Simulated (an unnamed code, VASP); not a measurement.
# Al2O3 (partly crystallised Al2O3 at 2000 K): VASP beside the unnamed code

Aim: how closely do two programs agree when they are given the same cell, functional and k mesh? Of the first pair: The structure shown is the start of the unnamed-code relaxation below; VASP solves that cell, so the two are compared at the walk's first step.

Calculated with the unnamed code; plane waves, with VASP 6.6.1 beside it; RPBE.

## Step 1: The starting structure

The cell holds 150 atoms: 60 Al and 90 O. Its edges and angles: a = 11.501 Å, b = 11.123 Å, c = 11.214 Å, α = 85.5°, β = 90.7°, γ = 88.7°. As first built, before any earlier steps moved the atoms or strained the cell (in the runner's words): 150 atoms (60 Al, 90 O) placed at random at 3 g/cm^3, melted at 5000 K for 10 ps at fixed volume with the Morse and Coulomb pair potential with partial charges (Pedone, Malavasi, Menziani, Cormack and Segre, J. Phys. Chem. B 110, 11780 (2006)). Snapshot at the end of a hold of 10 ps at 2000 K and zero pressure.

## Step 2: unnamed code: relaxation, RPBE

The unnamed code runs on its PAW soft_1 files.

The two programs are compared at the cell with which this relaxation starts, whose forces are those of its first step.

Contents of input.yaml:

```yaml
crystal:
  lattice:
    - [11.49965, 0.1331, -0.0763]
    - [0.1331, 11.11324, 0.43615]
    - [-0.0763, 0.43615, 11.20554]
  atoms:
    - { symbol: Al, position: [0.30991, 0.93945, 0.71555] }
    - { symbol: Al, position: [0.30509, 0.982, 0.18855] }
    - { symbol: Al, position: [0.29842, 0.65181, 0.39077] }
    - { symbol: Al, position: [0.81387, 0.95833, 0.72551] }
    - { symbol: Al, position: [0.81306, 0.9459, 0.23289] }
    - { symbol: Al, position: [0.23061, 0.4254, 0.17178] }
    - { symbol: Al, position: [0.58173, 0.28994, 0.69485] }
    - { symbol: Al, position: [0.82817, 0.21901, 0.82812] }
    - { symbol: Al, position: [0.34523, 0.21797, 0.57937] }
    - { symbol: Al, position: [0.18009, 0.79379, 0.23055] }
    - { symbol: Al, position: [0.49015, 0.78588, 0.39026] }
    - { symbol: Al, position: [0.96477, 0.78129, 0.883] }
    - { symbol: Al, position: [0.4579, 0.77012, 0.62161] }
    - { symbol: Al, position: [0.52351, 0.02815, 0.24718] }
    - { symbol: Al, position: [0.07484, 0.25263, 0.1864] }
    - { symbol: Al, position: [0.33173, 0.59909, 0.94146] }
    - { symbol: Al, position: [0.97765, 0.74779, 0.63693] }
    - { symbol: Al, position: [0.7087, 0.85254, 0.98946] }
    - { symbol: Al, position: [0.27881, 0.63802, 0.66436] }
    - { symbol: Al, position: [0.71008, 0.4926, 0.2664] }
    - { symbol: Al, position: [0.43544, 0.47817, 0.54263] }
    - { symbol: Al, position: [0.67812, 0.77972, 0.64317] }
    - { symbol: Al, position: [0.34587, 0.23846, 0.05918] }
    - { symbol: Al, position: [0.71825, 0.72128, 0.27392] }
    - { symbol: Al, position: [0.825, 0.23059, 0.56698] }
    - { symbol: Al, position: [0.32049, 0.37735, 0.80218] }
    - { symbol: Al, position: [0.19405, 0.83574, 0.96498] }
    - { symbol: Al, position: [0.96947, 0.4805, 0.27641] }
    - { symbol: Al, position: [0.07184, 0.28117, 0.69024] }
    - { symbol: Al, position: [0.44087, 0.49741, 0.26716] }
[... 114 atom lines left out ...]
    - { symbol: O, position: [0.95058, 0.64429, 0.52195] }
    - { symbol: O, position: [0.12005, 0.70818, 0.90458] }
    - { symbol: O, position: [0.38877, 0.35228, 0.19015] }
    - { symbol: O, position: [0.82863, 0.42572, 0.54078] }
    - { symbol: O, position: [0.69316, 0.6084, 0.65546] }
    - { symbol: O, position: [0.05301, 0.45099, 0.41619] }
kpoints:
  mp_grid: { grid: [1, 1, 1] }
hamiltonian:
  xc: rpbe
  pseudopotentials: { kind: paw, paw: { folder: soft_1 } }
scf:
  occupations: { method: fixed }
output:
  forces: true
  eigenvalues: true
  stress: true
relax:
  f_tol: 0.05
  max_steps: 70
```

The run is started by

```console
dft run input.yaml --threads 4 --pin off --max-ram 8192MiB --backend cpu --events-out ev --progress --plain --runs-dir out
```

Numbers of over 12 decimals in the logs are rounded to 6 here.

The log of the run:

```text
Warning: output.stress: scf.convergence.dr2_threshold = 1e-7 eV (the SCF's general default) is looser than the 1.08e-8 eV advised for a printed stress (1e-10 eV for each atom of the cell: 150, of which 108 are counted). What an SCF threshold leaves in a stress goes as its square root, and in the free energy as the threshold itself, and one threshold admits the most on a small cell: [figures from the program's tests c [...]
Engine: dft, aarch64-unknown-linux-gnu
Pseudopotentials: kind: paw
Pseudopotential: Al, paw, valence charge 3, recommended cutoff 420 eV (normal), soft_1/Al.paw
Pseudopotential: O, paw, valence charge 6, recommended cutoff 420 eV (normal), soft_1/O.paw
Functional definition: RPBE
  parameter kappa = 0.804
  parameter beta = 0.066725
  exchange = rpbe_x(kappa = kappa, mu = beta*pi^2/3)
  correlation = pbe_c(beta = beta)
Crystal: 150 atoms, lattice volume = 1429.590 Å³
Basis set: ecut = 420 eV, 27967 PW (Γ), exchange–correlation on 160×150×150 points (8 copies of the dense FFT grid, shifted against one another)
Bands: 510, of which v1, the nominal top of the filled ones, is band 360 counted from 1 (359 counted from 0)
Symmetry: 1 space group operations
Space group: P1 (ITA 1), of the structure as read, at distance tolerance 1.1e-4 Å
k-points: 1
Non-local potential: Al, projectors of the file, l = 0: 2, l = 1: 2, l = 2: 1
Non-local potential: O, projectors of the file, l = 0: 2, l = 1: 2, l = 2: 1
PAW form: soft (Blöchl's): semilocal exchange-correlation on the pseudo side does not see the compensation charge
PAW frozen core: Al, regenerated for the run's functional, and the local potential with it (the file was generated under x = pbe(κ = 0.804, μ = 0.219515), c = pbe(β = 0.066725))
PAW frozen core: O, regenerated for the run's functional, and the local potential with it (the file was generated under x = pbe(κ = 0.804, μ = 0.219515), c = pbe(β = 0.066725))
PAW one-centre angular grid: Al, 110 points (default); XC on 64 Gauss nodes
PAW one-centre angular grid: O, 110 points (default); XC on 64 Gauss nodes
Initial density: superposition of atomic densities (chi_scale 0.1, normalization cell, long waves kept (reshape's long-wave potential 0.07 eV rms))
Initial wavefunctions: pseudopotential atomic-orbital guess
Functional: x = rpbe, c = pbe(β = 0.066725)
SCF iter   1: F=—  HF=-83915.114733 eV  |F-HF|=—  |Δ(HF+E_count)|=         —  Δρ=1.31e-1  dr2=2.44e2  ethr=3.10e-3  ⟨swp⟩=5.0  Hψ=1738  notcnv=0  defer=147
preconditioner: auto → Resta (q_TF=auto, 2.434 Å⁻¹)  ε∞=3.2  [insulator: Δε(μ)=5.753 eV  Ē_g=17.648 eV  n_scr=350 (ndim 8)  ℏωp=26.4 eV  f_vac=0.002  ε∞_Penn≈3.2]
SCF iter   2: F=—  HF=-83854.124964 eV  |F-HF|=—  |Δ(HF+E_count)|=    6.10e1  Δρ=4.49e-2  dr2=1.55e1  ethr=3.10e-3  ⟨swp⟩=3.0  Hψ=957  notcnv=0  defer=146
SCF iter   3: F=—  HF=-83852.920998 eV  |F-HF|=—  |Δ(HF+E_count)|=    1.20e0  Δρ=2.29e-2  dr2=4.87e0  ethr=2.15e-3  ⟨swp⟩=2.0  Hψ=590  notcnv=0  defer=147
SCF iter   4: F=—  HF=-83853.380776 eV  |F-HF|=—  |Δ(HF+E_count)|=   4.60e-1  Δρ=3.22e-3  dr2=1.07e-1  ethr=6.76e-4  ⟨swp⟩=4.0  Hψ=732  notcnv=0  defer=147
SCF iter   5: F=—  HF=-83853.423099 eV  |F-HF|=—  |Δ(HF+E_count)|=   4.23e-2  Δρ=1.46e-3  dr2=2.43e-2  ethr=1.49e-5  ⟨swp⟩=3.0  Hψ=878  notcnv=0  defer=148
SCF iter   6: F=—  HF=-83853.445543 eV  |F-HF|=—  |Δ(HF+E_count)|=   2.24e-2  Δρ=5.10e-4  dr2=3.82e-3  ethr=3.37e-6  ⟨swp⟩=4.0  Hψ=656  notcnv=0  defer=148
SCF iter   7: F=—  HF=-83853.452071 eV  |F-HF|=—  |Δ(HF+E_count)|=   6.53e-3  Δρ=3.19e-4  dr2=1.18e-3  ethr=5.31e-7  ⟨swp⟩=3.0  Hψ=728  notcnv=0  defer=148
SCF iter   8: F=—  HF=-83853.452471 eV  |F-HF|=—  |Δ(HF+E_count)|=   4.00e-4  Δρ=5.21e-5  dr2=4.88e-5  ethr=1.64e-7  ⟨swp⟩=2.0  Hψ=796  notcnv=0  defer=148
SCF iter   9: F=—  HF=-83853.452625 eV  |F-HF|=—  |Δ(HF+E_count)|=   1.54e-4  Δρ=3.48e-5  dr2=1.38e-5  ethr=6.78e-9  ⟨swp⟩=23.0  Hψ=3757  notcnv=0
[...]
- { symbol: Al, position: [0.468133, 0.782137, 0.871809] }
    - { symbol: Al, position: [0.092106, 0.579317, 0.031661] }
    - { symbol: Al, position: [0.059356, 0.995916, 0.339498] }
    - { symbol: Al, position: [0.573682, 0.291966, 0.179849] }
    - { symbol: Al, position: [0.594897, 0.582497, 0.031131] }
    - { symbol: Al, position: [0.320396, 0.957695, 0.469609] }
    - { symbol: Al, position: [0.567581, 0.308162, 0.931902] }
    - { symbol: Al, position: [0.815268, 0.341257, 0.065102] }
    - { symbol: Al, position: [0.062477, 0.306957, 0.941598] }
    - { symbol: Al, position: [0.576983, 0.273292, 0.441274] }
    - { symbol: Al, position: [0.970422, 0.481883, 0.548930] }
    - { symbol: Al, position: [0.839563, 0.575869, 0.896104] }
    - { symbol: Al, position: [0.989533, 0.731940, 0.389045] }
    - { symbol: Al, position: [0.707777, 0.521761, 0.532174] }
    - { symbol: Al, position: [0.220806, 0.420787, 0.435080] }
    - { symbol: Al, position: [0.828767, 0.200354, 0.310921] }
    - { symbol: Al, position: [0.490922, 0.049743, 0.956843] }
    - { symbol: O, position: [0.439286, 0.944501, 0.349559] }
    - { symbol: O, position: [0.809709, 0.837847, 0.865469] }
    - { symbol: O, position: [0.450317, 0.596394, 0.647312] }
    - { symbol: O, position: [0.330282, 0.123018, 0.456092] }
    - { symbol: O, position: [0.531942, 0.184943, 0.067709] }
    - { symbol: O, position: [0.871580, 0.035986, 0.098738] }
    - { symbol: O, position: [0.072837, 0.462213, 0.167882] }
    - { symbol: O, position: [0.690461, 0.608841, 0.900290] }
    - { symbol: O, position: [0.247372, 0.534557, 0.052570] }
    - { symbol: O, position: [0.195682, 0.284834, 0.817520] }
    - { symbol: O, position: [0.834202, 0.423706, 0.214533] }
    - { symbol: O, position: [0.565959, 0.753813, 0.749050] }
    - { symbol: O, position: [0.194034, 0.294509, 0.315181] }
    - { symbol: O, position: [0.544171, 0.172041, 0.820064] }
    - { symbol: O, position: [0.213863, 0.933967, 0.591069] }
    - { symbol: O, position: [0.194458, 0.293771, 0.552139] }
    - { symbol: O, position: [0.969924, 0.271401, 0.316104] }
    - { symbol: O, position: [0.798344, 0.831825, 0.361909] }
    - { symbol: O, position: [0.529586, 0.183429, 0.583440] }
    - { symbol: O, position: [0.458884, 0.946797, 0.838526] }
    - { symbol: O, position: [0.735579, 0.229564, 0.958642] }
    - { symbol: O, position: [0.963905, 0.275278, 0.069159] }
    - { symbol: O, position: [0.926058, 0.655950, 0.00653526] }
    - { symbol: O, position: [0.527014, 0.184622, 0.312816] }
[...]
- { symbol: O, position: [0.570304, 0.778709, 0.256063] }
    - { symbol: O, position: [0.740274, 0.251437, 0.696105] }
    - { symbol: O, position: [0.946525, 0.643279, 0.521253] }
    - { symbol: O, position: [0.121761, 0.702697, 0.899975] }
    - { symbol: O, position: [0.389204, 0.350272, 0.191227] }
    - { symbol: O, position: [0.828990, 0.424942, 0.534770] }
    - { symbol: O, position: [0.696683, 0.610096, 0.654357] }
    - { symbol: O, position: [0.057134, 0.450293, 0.418117] }
```

Wall time 2.2 min (4 threads of Arm Neoverse V2, shared host); peak memory 2.1 GiB.

## Step 3: VASP: single point, RPBE, start cell, pair 1

The same cell, functional and mesh now go to VASP, with its own data sets.

Lines of VASP's logs that name or quote its potential files are left out.

Contents of INCAR:

```
SYSTEM = Al2O3
PREC = Accurate
ENCUT = 520
EDIFF = 1E-06
NELM = 120
ISMEAR = 0
SIGMA = 0.01
LREAL = Auto
ALGO = Normal
GGA = RP
NBANDS = 465
LORBIT = 11
LWAVE = .FALSE.
LCHARG = .FALSE.
ISIF = 2
LASPH = .TRUE.
GGA_COMPAT = .FALSE.
EFERMI = MIDGAP
```

Contents of POSCAR:

```
Al2O3
1.0
   11.4996500000      0.1331000000     -0.0763000000
    0.1331000000     11.1132400000      0.4361500000
   -0.0763000000      0.4361500000     11.2055400000
Al O
60 90
Direct
    0.3099098804      0.9394528198      0.7155481821
    0.3050860266      0.9819960610      0.1885478506
    0.2984229514      0.6518122389      0.3907693662
    0.8138684854      0.9583292764      0.7255092438
    0.8130569600      0.9458993245      0.2328921458
    0.2306057750      0.4254012095      0.1717772176
    0.5817329448      0.2899437212      0.6948462341
    0.8281674561      0.2190076815      0.8281233191
    0.3452273942      0.2179703898      0.5793717273
    0.1800870018      0.7937897814      0.2305492841
    0.4901519817      0.7858779508      0.3902567773
    0.9647670008      0.7812906605      0.8829964286
    0.4579031160      0.7701209462      0.6216076831
    0.5235127360      0.0281478308      0.2471783908
    0.0748368275      0.2526302287      0.1864011351
    0.3317313929      0.5990896271      0.9414645046
    0.9776529572      0.7477906818      0.6369301270
    0.7087017696      0.8525433336      0.9894603178
    0.2788059286      0.6380165216      0.6643590569
    0.7100790794      0.4926015354      0.2663977706
    0.4354357585      0.4781661387      0.5426308404
    0.6781156834      0.7797207917      0.6431698074
    0.3458693814      0.2384589723      0.0591837567
    0.7182477741      0.7212776100      0.2739196037
    0.8249963006      0.2305903854      0.5669762654
    0.3204863836      0.3773491782      0.8021810878
    0.1940485664      0.8357416085      0.9649777880
    0.9694673678      0.4804997069      0.2764079565
    0.0718406299      0.2811680802      0.6902433958
    0.4408725192      0.4974064405      0.2671620247
[... 114 atom lines left out ...]
    0.9505828412      0.6442881877      0.5219492481
    0.1200523821      0.7081813463      0.9045781553
    0.3887700283      0.3522844401      0.1901482922
    0.8286337460      0.4257216702      0.5407812786
    0.6931631504      0.6083970963      0.6554557794
    0.0530128372      0.4509865891      0.4161911946
```

Contents of KPOINTS:

```
Automatic mesh
0
Gamma
1 1 1
0 0 0
```

PAW data sets: Al and O (PBE family, release 64).

The run is started by

```console
export OMP_NUM_THREADS=3
mpirun -np 1 vasp_gam
```

The log of the run:

```text
[banner, memory and clock lines left out]
running    1 mpi-ranks, on    1 nodes
[...]
Offloading initialized ...    1 GPUs detected
[...]
|                                                                             |
|               ----> ADVICE to this user running VASP <----                  |
|                                                                             |
|     You enforced a specific xc type in the INCAR file but a different       |
|     [... a line on the potential file left out ...]
|     I HOPE YOU KNOW WHAT YOU ARE DOING!                                     |
|                                                                             |

 LDA part: xc-table for (Slater+PW92), standard interpolation
 POSCAR, INCAR and KPOINTS ok, starting setup
[...]
entering main loop
       N       E                     dE             d eps       ncg     rms          rms(c)
DAV:   1     0.613871637814E+04    0.61387E+04   -0.43180E+05   938   0.155E+03
DAV:   2    -0.697236495338E+03   -0.68360E+04   -0.65987E+04  1139   0.371E+02
DAV:   3    -0.117589574109E+04   -0.47866E+03   -0.47535E+03  1108   0.102E+02
DAV:   4    -0.118380231234E+04   -0.79066E+01   -0.78774E+01  1100   0.146E+01
[...]
DAV:  17    -0.104945065299E+04    0.46038E-05   -0.38664E-05  1108   0.152E-02    0.962E-03
DAV:  18    -0.104945065343E+04   -0.44411E-06   -0.15134E-05  1068   0.673E-03    0.556E-03
DAV:  19    -0.104945065249E+04    0.94441E-06   -0.32471E-06   884   0.411E-03
   1 F= -.10494507E+04 E0= -.10494507E+04  d E =0.000000E+00
```

From OUTCAR (step 3):

```text
  FREE ENERGIE OF THE ION-ELECTRON SYSTEM (eV)
  ---------------------------------------------------
  free  energy   TOTEN  =     -1049.4506524862 eV

  energy  without entropy=    -1049.4506524862  energy(sigma->0) =    -1049.45065249
```

The run ends at a pressure of 5.84 GPa, with forces up to 0.28 eV/Å.

## Step 4: Comparison

Known differences besides the potentials themselves: fixed occupations in the unnamed code, narrow Gaussian smearing in VASP; the cutoff is 420 eV in the unnamed code and 520 eV in VASP (PREC = Accurate, projectors in real space); the unnamed code makes its cores anew for this functional, VASP keeps those of its PBE data sets. Total energies have different zeros and are not compared.

Forces on 9 of the 150 atoms, those with the largest forces and the largest differences (eV/Å; atoms numbered as in POSCAR):

```csv
atom,"unnamed code x, y, z","VASP x, y, z"
Al6,"0.053, -0.109, 0.081","0.047, -0.069, 0.056"
Al11,"-0.094, -0.164, -0.047","-0.059, -0.145, -0.032"
Al33,"-0.253, -0.083, 0.091","-0.219, -0.078, 0.073"
Al55,"0.085, 0.196, -0.172","0.074, 0.194, -0.170"
O95,"0.094, 0.157, -0.235","0.077, 0.144, -0.233"
O105,"0.208, 0.020, -0.167","0.200, 0.016, -0.166"
O116,"0.007, 0.208, -0.170","0.005, 0.206, -0.167"
O117,"0.129, -0.038, -0.253","0.117, -0.039, -0.246"
O137,"0.238, 0.144, 0.074","0.230, 0.134, 0.071"
```

The forces differ by 11 meV/Å r.m.s., which is 13.0 % of the r.m.s. force of 0.085 eV/Å (both taken over all components).

## Step 5: unnamed code: relaxation, RPBE

This run makes the geometry at which the two programs are then compared.

The structure compared here is the end of the unnamed-code relaxation.

This is the run of step 2 again, met here at its other cell.

## Step 6: VASP: single point, RPBE, relaxed atoms in a fixed cell, pair 2

The same cell, functional and mesh now go to VASP, with its own data sets.

Changes to INCAR since step 3:

```diff
@@ -2,3 +2,3 @@
 PREC = Accurate
-ENCUT = 520
+ENCUT = 600
 EDIFF = 1E-06
```

Contents of POSCAR:

```
Al2O3
1.0
   11.4996500000      0.1331000000     -0.0763000000
    0.1331000000     11.1132400000      0.4361500000
   -0.0763000000      0.4361500000     11.2055400000
Al O
60 90
Direct
    0.3102200000      0.9385400000      0.7190700000
    0.3126500000      0.9698400000      0.2040100000
    0.2928200000      0.6540800000      0.3888400000
    0.8128000000      0.9622600000      0.7259600000
    0.8217900000      0.9433300000      0.2306800000
    0.2311500000      0.4235200000      0.1726000000
    0.5797600000      0.2918100000      0.6946700000
    0.8276400000      0.2274700000      0.8303300000
    0.3467900000      0.2174900000      0.5814300000
    0.1701400000      0.7988100000      0.2319100000
    0.4874800000      0.7806600000      0.3864800000
    0.9644200000      0.7785000000      0.8785900000
    0.4593100000      0.7728400000      0.6201900000
    0.5258400000      0.0312700000      0.2414400000
    0.0718900000      0.2544200000      0.1871500000
    0.3305900000      0.5990000000      0.9412000000
    0.9789000000      0.7479600000      0.6341600000
    0.7090500000      0.8488900000      0.9860000000
    0.2799900000      0.6396400000      0.6616400000
    0.7084800000      0.4939000000      0.2641700000
    0.4364700000      0.4800900000      0.5416400000
    0.6791300000      0.7827800000      0.6410400000
    0.3470100000      0.2346100000      0.0610400000
    0.7169500000      0.7232000000      0.2699100000
    0.8262400000      0.2357900000      0.5675700000
    0.3235200000      0.3766300000      0.8049000000
    0.1902800000      0.8331600000      0.9691700000
    0.9682500000      0.4735900000      0.2788800000
    0.0765900000      0.2837000000      0.6933400000
    0.4403500000      0.4972800000      0.2671700000
[... 114 atom lines left out ...]
    0.9465200000      0.6432800000      0.5212500000
    0.1217600000      0.7027000000      0.8999700000
    0.3892000000      0.3502700000      0.1912300000
    0.8289900000      0.4249400000      0.5347700000
    0.6966800000      0.6101000000      0.6543600000
    0.0571300000      0.4502900000      0.4181200000
```

KPOINTS is that of step 3.

The log of the run:

```text
[banner, memory and clock lines left out]
running    1 mpi-ranks, on    1 nodes
[...]
Offloading initialized ...    1 GPUs detected
[...]
[... a notice as in an earlier step ...]

 LDA part: xc-table for (Slater+PW92), standard interpolation
 POSCAR, INCAR and KPOINTS ok, starting setup
[...]
entering main loop
       N       E                     dE             d eps       ncg     rms          rms(c)
DAV:   1     0.669473912300E+04    0.66947E+04   -0.46758E+05   930   0.174E+03
DAV:   2    -0.629079055273E+03   -0.73238E+04   -0.70670E+04  1147   0.390E+02
DAV:   3    -0.117201176976E+04   -0.54293E+03   -0.53916E+03  1108   0.109E+02
DAV:   4    -0.118153776693E+04   -0.95260E+01   -0.94897E+01  1100   0.159E+01
[...]
DAV:  17    -0.105010346796E+04    0.45641E-05   -0.43824E-05  1108   0.162E-02    0.925E-03
DAV:  18    -0.105010346849E+04   -0.53076E-06   -0.14303E-05  1076   0.648E-03    0.520E-03
DAV:  19    -0.105010346751E+04    0.97925E-06   -0.24841E-06   732   0.380E-03
   1 F= -.10501035E+04 E0= -.10501035E+04  d E =0.000000E+00
```

From OUTCAR (step 6):

```text
  FREE ENERGIE OF THE ION-ELECTRON SYSTEM (eV)
  ---------------------------------------------------
  free  energy   TOTEN  =     -1050.1034675145 eV

  energy  without entropy=    -1050.1034675145  energy(sigma->0) =    -1050.10346751
```

The run ends at a pressure of 3.14 GPa, with forces up to 0.048 eV/Å.

## Step 7: Side by side

What differs besides the data sets and the points named for the pairs above, as far as they apply: the cutoff is 420 eV in the unnamed code and 600 eV in VASP (PREC = Accurate, projectors in real space). Total energies have different zeros and are not compared.

Compared:

```csv
quantity,unnamed code,VASP,difference
pressure (GPa),3.96,3.14,+0.82
gap on the k mesh (eV),3.579,3.559,+0.019
```

The largest component of a force difference here is 41 meV/Å. A gap on the mesh is an upper bound, since the band edges may lie between its points.

## Step 8: Summary of results

| Property | Result |
| --- | --- |
| r.m.s. force difference (single point, RPBE, start cell, pair 1) | 11 meV/Å |
| difference in gap on the k mesh (single point, RPBE, relaxed atoms in a fixed cell, pair 2) | 0.019 eV |
| r.m.s. force difference (single point, RPBE, relaxed atoms in a fixed cell, pair 2) | 11 meV/Å |
| difference in pressure (single point, RPBE, relaxed atoms in a fixed cell, pair 2) | 0.82 GPa |

What this shows: The r.m.s. force difference is 11 meV/Å (single point, RPBE, relaxed atoms in a fixed cell, pair 2), within the 12 meV/Å picked in this series as the mark of a large difference. Such differences can come from data sets, numerical settings and the points named under the comparisons, not from the functional's error against experiment.

[Lines on the potential files, build, host, timing and source positions are cut from VASP's logs without a mark.]

[Logs are printed without paths, hosts, clocks, repeated set-up lines and the standing remarks that a program may print on its own settings, such as how far it seeks lower states.]

[Hosts, paths, dates, database ids (printed as entryN), source tags and the programs' standing remarks are cut or masked in the printed files.]

[VASP runs that did not converge can be left out without a line of their own.]
